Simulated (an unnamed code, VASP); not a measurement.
**Si82H22O63 (amorphous SiO2 on Si(100), 9.9 A) in two plane-wave programs**

Aim: how closely do two programs agree when they are given the same cell, functional and k mesh? The cell is taken from a series of runs on this material, whose earlier steps may have relaxed, scaled, displaced or heated it; both programs get it as it stands.

Main program and level: unnamed code; plane waves, with VASP 6.6.1 beside it; PBE.

## Step 1: Set-up

The cell holds 167 atoms: 82 Si, 22 H and 63 O. Cell: a = 10.900 Å, b = 10.900 Å, c = 33.937 Å, α = 90.0°, β = 90.0°, γ = 90.0°. It derives from Si (7 planes of diamond Si(100)). A slab of 7 planes of diamond Si(100) (starting lattice constant a = 5.45 A), 10.90 x 10.90 A in plane, H on the bonds of its bottom face. 95 atoms (26 Si, 63 O, 6 H) packed at random on it at 2.2 g/cm^3 (a layer of 11.1 A) and pushed apart as soft spheres. Langevin MD at fixed cell with the MACE-MP-0b2 small potential (Batatia et al., arXiv:2401.00096), steps of 1 fs: 0.42 ps at 3200 K with the crystal held, 3200 to 800 K in 1.2 ps with the crystal held, 800 to 300 K in 0.6 ps with its inner planes held; soft walls kept the melt out of the crystal while it was held; a soft lid kept the melt together. Then the atoms relaxed with the bottom plane held, under. Vacuum lies along c.

## Step 2: unnamed code: single point, PBE

The unnamed code runs on its default PAW (the set named soft_2) files.

With cell and atoms fixed, the geometry can't cause a difference; cores, projectors, grids and the points listed under the comparison can.

Contents of input.yaml:

```yaml
crystal:
  lattice:
    - [10.9, 0.0, 0.0]
    - [0.0, 10.9, 0.0]
    - [0.0, 0.0, 33.93748]
  atoms:
    - { symbol: Si, position: [0.99821, 6.0e-05, 0.1928] }
    - { symbol: Si, position: [0.12505, 0.12505, 0.07369] }
    - { symbol: Si, position: [5.0e-05, 0.25005, 0.11384] }
    - { symbol: Si, position: [0.12384, 0.37579, 0.15406] }
    - { symbol: Si, position: [0.25005, 5.0e-05, 0.11384] }
    - { symbol: Si, position: [0.37518, 0.12509, 0.15389] }
    - { symbol: Si, position: [0.25049, 0.25135, 0.19378] }
    - { symbol: Si, position: [0.37505, 0.37505, 0.07369] }
    - { symbol: Si, position: [0.12364, 0.12046, 0.23224] }
    - { symbol: Si, position: [0.00734, 0.2435, 0.27417] }
    - { symbol: Si, position: [0.15977, 0.27558, 0.32487] }
    - { symbol: Si, position: [0.25163, 0.00163, 0.27327] }
    - { symbol: Si, position: [0.34665, 0.16397, 0.30717] }
    - { symbol: Si, position: [0.37812, 0.38413, 0.23061] }
    - { symbol: Si, position: [0.00144, 0.50469, 0.19429] }
    - { symbol: Si, position: [0.12505, 0.62505, 0.07369] }
    - { symbol: Si, position: [5.0e-05, 0.75005, 0.11384] }
    - { symbol: Si, position: [0.12446, 0.87434, 0.15368] }
    - { symbol: Si, position: [0.25005, 0.50005, 0.11384] }
    - { symbol: Si, position: [0.3741, 0.62685, 0.15362] }
    - { symbol: Si, position: [0.25383, 0.75563, 0.19473] }
    - { symbol: Si, position: [0.37505, 0.87505, 0.07369] }
    - { symbol: Si, position: [0.12083, 0.63322, 0.23467] }
    - { symbol: Si, position: [0.99917, 0.75969, 0.27698] }
    - { symbol: Si, position: [0.15838, 0.85258, 0.31455] }
    - { symbol: Si, position: [0.28621, 0.54112, 0.26621] }
    - { symbol: Si, position: [0.36719, 0.63376, 0.32137] }
    - { symbol: Si, position: [0.38336, 0.87788, 0.23476] }
    - { symbol: Si, position: [0.50454, 0.00394, 0.19403] }
    - { symbol: Si, position: [0.62505, 0.12505, 0.07369] }
[... 131 atom lines left out ...]
    - { symbol: H, position: [0.46836, 0.94555, 0.71963] }
    - { symbol: H, position: [0.62753, 0.8341, 0.42042] }
    - { symbol: H, position: [0.15933, 0.38022, 0.67336] }
    - { symbol: H, position: [0.72032, 0.45405, 0.5444] }
    - { symbol: H, position: [0.36297, 0.55777, 0.65705] }
    - { symbol: H, position: [0.73686, 0.59044, 0.60537] }
kpoints:
  mp_grid: { grid: [1, 1, 1] }
hamiltonian:
  xc: pbe
scf:
  occupations: { method: fermi_dirac, width: 0.025 }
output:
  forces: true
  eigenvalues: true
```

Launch:

```bash
> dft run input.yaml --threads 4 --pin off --max-ram 15872MiB --backend cpu --events-out ev --progress --plain --runs-dir out
```

Numbers of over 12 decimals in the logs are rounded to 6 here.

The log of the run:

```text
Engine: dft, aarch64-unknown-linux-gnu
Pseudopotentials: kind: paw
Pseudopotential: Si, paw, valence charge 4, recommended cutoff 420 eV (normal), Si.paw
Pseudopotential: H, paw, valence charge 1, recommended cutoff 420 eV (normal), H.paw
Pseudopotential: O, paw, valence charge 6, recommended cutoff 420 eV (normal), O.paw
Functional definition: PBE
  parameter kappa = 0.804
  parameter beta = 0.066725
  exchange = pbe_x(kappa = kappa, mu = beta*pi^2/3)
  correlation = pbe_c(beta = beta)
Crystal: 167 atoms, lattice volume = 4032.112 Å³
Basis set: ecut = 420 eV, 78937 PW (Γ), exchange–correlation on 150×150×480 points (8 copies of the dense FFT grid, shifted against one another)
Bands: 531, of which v1, the nominal top of the filled ones, is band 364 counted from 1 (363 counted from 0)
Symmetry: 1 space group operations
Space group: P1 (ITA 1), of the structure as read, at distance tolerance 1.6e-4 Å
k-points: 1
Non-local potential: Si, projectors of the file, l = 0: 2, l = 1: 2, l = 2: 2
Non-local potential: H, projectors of the file, l = 0: 2, l = 1: 1
Non-local potential: O, projectors of the file, l = 0: 2, l = 1: 2, l = 2: 1
PAW form: soft (Blöchl's): semilocal exchange-correlation on the pseudo side does not see the compensation charge
PAW one-centre angular grid: Si, 110 points (default); XC on 64 Gauss nodes
PAW one-centre angular grid: H, 110 points (default); XC on 64 Gauss nodes
PAW one-centre angular grid: O, 110 points (default); XC on 64 Gauss nodes
Initial density: superposition of atomic densities (neutral atoms: chi_scale 0, normalization atom), corrected by the library's trained network
Initial wavefunctions: pseudopotential atomic-orbital guess
Functional: x = pbe(κ = 0.804, μ = 0.219515), c = pbe(β = 0.066725)
SCF iter   1: F=—  HF=-88285.215925 eV  |F-HF|=—  |Δ(HF+E_count)|=         —  Δρ=4.81e-3  dr2=4.23e0  ethr=1.77e-3  ⟨swp⟩=7.0  Hψ=2636  notcnv=0  defer=125
preconditioner: auto → Resta (q_TF=auto, 2.051 Å⁻¹)  ε∞=3.1  [insulator: Δε(μ)=0.587 eV  Ē_g=10.198 eV  σ=0.025 eV  W_gap=1.00  n_scr=586 (ndim 8)  ℏωp=14.7 eV  f_vac=0.385  D(μ)=0.00/eV (n_scr^D=0)  ε∞_Penn≈3.1  vacuum switching on, ρ_ref=7.5e-3 e/Å³]
SCF iter   2: F=—  HF=-88286.618732 eV  |F-HF|=—  |Δ(HF+E_count)|=    1.40e0  Δρ=2.02e-2  dr2=3.93e1  ethr=5.81e-4  ⟨swp⟩=3.0  Hψ=928  notcnv=0  defer=155  recentre
preconditioner: auto → LDOS  [metal: Δε(μ)=0.048 eV  Ē_g=10.056 eV  σ=0.025 eV  W_gap=0.44  n_scr=586 (ndim 8)  ℏωp=14.9 eV  f_vac=0.385  D(μ)=34.04/eV (n_scr^D=120)  β→1.0]
SCF iter   3: F=—  HF=-88284.964552 eV  |F-HF|=—  |Δ(HF+E_count)|=    1.65e0  Δρ=4.15e-3  dr2=3.10e0  ethr=5.81e-4  ⟨swp⟩=3.0  Hψ=1309  notcnv=0  defer=146
SCF iter   4: F=—  HF=-88284.580672 eV  |F-HF|=—  |Δ(HF+E_count)|=   3.84e-1  Δρ=2.85e-3  dr2=8.23e-1  ethr=4.26e-4  ⟨swp⟩=1.0  Hψ=486  notcnv=0  defer=43
automatic band count: iteration 4 solves 422 bands in place of 531: the levels show a gap, and the empty bands left out lie too high to hold charge; the band table lists the bands solved (type scf.n_extra_bands for more)
SCF iter   5: F=—  HF=-88284.729574 eV  |F-HF|=—  |Δ(HF+E_count)|=   1.49e-1  Δρ=1.36e-2  dr2=2.90e1  ethr=1.13e-4  ⟨swp⟩=2.0  Hψ=622  notcnv=0  defer=46  recentre
SCF iter   6: F=—  HF=-88284.481740 eV  |F-HF|=—  |Δ(HF+E_count)|=   2.48e-1  Δρ=3.02e-3  dr2=7.44e-1  ethr=1.13e-4  ⟨swp⟩=3.0  Hψ=496  notcnv=0  defer=41
SCF iter   7: F=—  HF=-88284.472758 eV  |F-HF|=—  |Δ(HF+E_count)|=   8.98e-3  Δρ=1.63e-3  dr2=1.84e-1  ethr=1.02e-4  ⟨swp⟩=1.0  Hψ=381  notcnv=0  defer=41
SCF iter   8: F=—  HF=-88284.471578 eV  |F-HF|=—  |Δ(HF+E_count)|=   1.18e-3  Δρ=1.42e-3  dr2=1.49e-1  ethr=2.52e-5  ⟨swp⟩=1.0  Hψ=381  notcnv=0  defer=41
SCF iter   9: F=—  HF=-88284.468817 eV  |F-HF|=—  |Δ(HF+E_count)|=   2.76e-3  Δρ=7.31e-4  dr2=4.51e-2  ethr=2.05e-5  ⟨swp⟩=2.0  Hψ=425  notcnv=0  defer=41
SCF iter  10: F=—  HF=-88284.467640 eV  |F-HF|=—  |Δ(HF+E_count)|=   1.18e-3  Δρ=2.79e-4  dr2=5.21e-3  ethr=6.19e-6  ⟨swp⟩=2.0  Hψ=579  notcnv=0  defer=41
SCF iter  11: F=—  HF=-88284.467764 eV  |F-HF|=—  |Δ(HF+E_count)|=   1.24e-4  Δρ=1.94e-4  dr2=2.17e-3  ethr=7.16e-7  ⟨swp⟩=2.0  Hψ=676  notcnv=0  defer=41
SCF iter  12: F=—  HF=-88284.467864 eV  |F-HF|=—  |Δ(HF+E_count)|=   9.95e-5  Δρ=1.31e-4  dr2=8.82e-4  ethr=2.98e-7  ⟨swp⟩=2.0  Hψ=576  notcnv=0  defer=41
SCF iter  13: F=—  HF=-88284.467941 eV  |F-HF|=—  |Δ(HF+E_count)|=   7.74e-5  Δρ=8.16e-5  dr2=3.63e-4  ethr=1.21e-7  ⟨swp⟩=2.0  Hψ=641  notcnv=0  defer=41
SCF iter  14: F=—  HF=-88284.467947 eV  |F-HF|=—  |Δ(HF+E_count)|=   6.14e-6  Δρ=4.52e-5  dr2=1.11e-4  ethr=4.99e-8  ⟨swp⟩=2.0  Hψ=589  notcnv=0  defer=41
SCF iter  15: F=—  HF=-88284.467979 eV  |F-HF|=—  |Δ(HF+E_count)|=   3.14e-5  Δρ=1.99e-5  dr2=1.94e-5  ethr=1.53e-8  ⟨swp⟩=2.0  Hψ=698  notcnv=0  defer=41
[...]
atom  81  Si    -0.02282059     0.03678808    -0.20256501
  atom  82  Si     0.12771627    -0.04889575    -0.21991893
  atom  83  Si    -0.02090603     0.04563382    -0.21818430
  atom  84  Si    -0.08382410    -0.03412025    -1.59984561
  atom  85  Si     0.02108577     0.03215571    -0.33471851
  atom  86  Si     0.03831428     0.07682746    -0.26592494
  atom  87  Si    -0.00791231     0.15895713    -0.05265162
  atom  88  Si    -0.03328169    -0.06410433    -0.37380534
  atom  89  Si    -0.06869898    -0.13949146    -0.32293392
  atom  90  Si    -0.57628365    -0.43741642    -0.27453115
  atom  91  Si     0.18901560     0.85520744    -0.85572073
  atom  92  Si    -0.08499933     0.05694515    -0.32349040
  atom  93  Si    -0.10521652     0.16920959    -0.49215546
  atom  94  Si    -0.00086448     0.18505452    -0.15903011
  atom  95  Si    -0.18418930    -0.50950019    -0.65961027
  atom  96  Si     0.02225509     0.07919155    -0.21632465
  atom  97  Si    -0.12058404     0.02343957    -0.57217163
  atom  98  Si     0.03317585    -0.06395146    -0.23997376
  atom  99  O      0.08816616     0.18154505     0.27259904
  atom 100  O      0.17373436    -0.26772237     0.27470909
  atom 101  O     -0.02847594    -0.02683341     0.18916995
  atom 102  O     -1.36988762    -0.09849779    -3.84658185
  atom 103  O      0.03198420    -0.01499909     0.08749071
  atom 104  O      0.00812052     0.11722028     0.23152889
[...]
atom 160  O     -0.02435016    -0.07683639     0.11329047
  atom 161  O      0.02803322    -0.04429197     0.13285816
  atom 162  H      0.01454655     0.01050170    -0.04292520
  atom 163  H     -0.05222739     0.10667149    -0.41267662
  atom 164  H     -0.00232230     0.00132514    -0.03476835
  atom 165  H     -0.01514253    -0.00890205    -0.05528796
  atom 166  H      0.00766246    -0.02606506    -0.01910773
  atom 167  H      0.02656911    -0.00715799    -0.05204896
  max |Σ_I F_I| component: 1.40e-4 eV/Å
--- Band table (eV) ---
  k-point 0: bands = [... 360 lower, -0.0242, 0.2804, 0.5620, 0.5911, 0.6932, 0.7949, 0.9204, 0.9680, ... 54 higher]
```

Wall time 1.8 min (4 threads of Arm Neoverse V1, shared host); peak memory 5.1 GiB.

Reading the cycles: dr2 is the Hartree energy of the density residual (eV), the measure of convergence; HF is the Harris–Foulkes estimate of the energy, which meets the free energy F at convergence.

## Step 3: VASP: single point, PBE

The same cell, functional, mesh and smearing now go to VASP, with its own data sets.

Lines of VASP's logs that name or quote its potential files are left out.

Contents of INCAR:

```
SYSTEM = Si82H22O63
PREC = Accurate
ENCUT = 520
EDIFF = 1E-06
NELM = 120
ISMEAR = -1
SIGMA = 0.025
LREAL = Auto
ALGO = Normal
GGA = PE
NBANDS = 480
LORBIT = 11
LWAVE = .FALSE.
LCHARG = .FALSE.
ISIF = 2
LASPH = .TRUE.
GGA_COMPAT = .FALSE.
EFERMI = MIDGAP
```

Contents of POSCAR:

```
Si82H22O63
1.0
   10.9000000000      0.0000000000      0.0000000000
    0.0000000000     10.9000000000      0.0000000000
    0.0000000000      0.0000000000     33.9374800000
Si H O
82 22 63
Direct
    0.9982100000      0.0000600000      0.1928000000
    0.1250500000      0.1250500000      0.0736900000
    0.0000500000      0.2500500000      0.1138400000
    0.1238400000      0.3757900000      0.1540600000
    0.2500500000      0.0000500000      0.1138400000
    0.3751800000      0.1250900000      0.1538900000
    0.2504900000      0.2513500000      0.1937800000
    0.3750500000      0.3750500000      0.0736900000
    0.1236400000      0.1204600000      0.2322400000
    0.0073400000      0.2435000000      0.2741700000
    0.1597700000      0.2755800000      0.3248700000
    0.2516300000      0.0016300000      0.2732700000
    0.3466500000      0.1639700000      0.3071700000
    0.3781200000      0.3841300000      0.2306100000
    0.0014400000      0.5046900000      0.1942900000
    0.1250500000      0.6250500000      0.0736900000
    0.0000500000      0.7500500000      0.1138400000
    0.1244600000      0.8743400000      0.1536800000
    0.2500500000      0.5000500000      0.1138400000
    0.3741000000      0.6268500000      0.1536200000
    0.2538300000      0.7556300000      0.1947300000
    0.3750500000      0.8750500000      0.0736900000
    0.1208300000      0.6332200000      0.2346700000
    0.9991700000      0.7596900000      0.2769800000
    0.1583800000      0.8525800000      0.3145500000
    0.2862100000      0.5411200000      0.2662100000
    0.3671900000      0.6337600000      0.3213700000
    0.3833600000      0.8778800000      0.2347600000
    0.5045400000      0.0039400000      0.1940300000
    0.6250500000      0.1250500000      0.0736900000
[... 131 atom lines left out ...]
    0.5552400000      0.8883900000      0.3764900000
    0.1053100000      0.9154900000      0.4541000000
    0.7306600000      0.2698700000      0.6061500000
    0.4395100000      0.1060400000      0.3599000000
    0.0392000000      0.6510100000      0.5910500000
    0.0056600000      0.6963900000      0.4603200000
```

Contents of KPOINTS:

```
Automatic mesh
0
Gamma
1 1 1
0 0 0
```

PAW data sets: Si, H and O (PBE family, release 64).

Launch:

```bash
> export OMP_NUM_THREADS=3
> mpirun -np 1 vasp_gam
```

The log of the run:

```text
[banner, memory and clock lines left out]
running    1 mpi-ranks, on    1 nodes
[...]
Offloading initialized ...    1 GPUs detected
[...]
LDA part: xc-table for (Slater+PW92), standard interpolation
 POSCAR, INCAR and KPOINTS ok, starting setup
[...]
entering main loop
       N       E                     dE             d eps       ncg     rms          rms(c)
DAV:   1     0.637343128260E+04    0.63734E+04   -0.35099E+05   984   0.134E+03
DAV:   2    -0.224345280860E+03   -0.65978E+04   -0.62462E+04  1224   0.300E+02
DAV:   3    -0.111863344289E+04   -0.89429E+03   -0.88700E+03  1144   0.118E+02
DAV:   4    -0.115062876697E+04   -0.31995E+02   -0.31859E+02  1160   0.243E+01
[...]
DAV:  36    -0.103885043167E+04   -0.34754E-05   -0.13040E-07   720   0.513E-04    0.909E-04
DAV:  37    -0.103885043509E+04   -0.34207E-05   -0.25134E-07   704   0.862E-04    0.374E-04
DAV:  38    -0.103885043588E+04   -0.78927E-06   -0.75198E-08   704   0.405E-04
   1 F= -.10388504E+04 E0= -.10388285E+04  d E =-.437865E-01
```

From OUTCAR (step 3):

```text
  FREE ENERGIE OF THE ION-ELECTRON SYSTEM (eV)
  ---------------------------------------------------
  free  energy   TOTEN  =     -1038.8504358753 eV

  energy  without entropy=    -1038.8066493543  energy(sigma->0) =    -1038.82854261

[... 1 further part left out ...]
```

## Step 4: Comparison

Known differences besides the potentials themselves: the cutoff is 420 eV in the unnamed code and 520 eV in VASP (PREC = Accurate, projectors in real space). Total energies have different zeros and are not compared.

Both answers:

```
              quantity  unnamed  VASP  difference
gap on the k mesh (eV)   0.102  0.102       0.000
```

Forces on 10 of the 167 atoms, those with the largest forces and the largest differences (eV/Å; atoms numbered as in POSCAR):

```
atom        unnamed x, y, z           VASP x, y, z
Si11   -1.304, 1.977, 5.736   -1.287, 1.956, 5.703
Si25   1.449, -1.032, 5.554   1.419, -1.007, 5.534
Si39   1.372, -1.549, 4.984   1.334, -1.514, 4.961
Si41   -0.356, 1.037, 5.979   -0.338, 1.015, 5.946
Si53   1.110, -0.817, 4.777   1.090, -0.802, 4.750
Si55   -0.090, 0.110, 5.891   -0.073, 0.098, 5.866
Si66  0.128, -0.049, -0.220  0.252, -0.077, -0.166
O122  -0.078, 0.069, -5.327  -0.072, 0.071, -5.291
O141  -0.115, -0.113, 0.041  -0.025, 0.010, -0.012
O153    0.076, 0.121, 0.146   -0.052, 0.051, 0.185
```

The forces differ by 28 meV/Å r.m.s., which is 3.2 % of the r.m.s. force of 0.887 eV/Å (both taken over all components). A gap on the mesh is an upper bound, since the band edges may lie between its points. Where the cell holds vacuum, a pressure given here is an average over it and none of the material.

## Step 5: Results

- r.m.s. force difference (single point, PBE): 3.2 % of the r.m.s. force

**Reading.** The r.m.s. force difference is 3.2 % of the r.m.s. force (single point, PBE), beyond the 3 % picked in this series as the mark of a large difference. What causes the difference of the single point, PBE pair stays open here. Such differences can come from data sets, numerical settings and the points named under the comparisons, not from the functional's error against experiment.

[Lines on the potential files, build, host, timing and source positions are cut from VASP's logs without a mark.]

[Logs are printed without paths, hosts, clocks, repeated set-up lines and the standing remarks that a program may print on its own settings, such as how far it seeks lower states.]

[Hosts, paths, dates, database ids (printed as entryN), source tags and the programs' standing remarks are cut or masked in the printed files.]

[VASP runs that did not converge can be left out without a line of their own.]
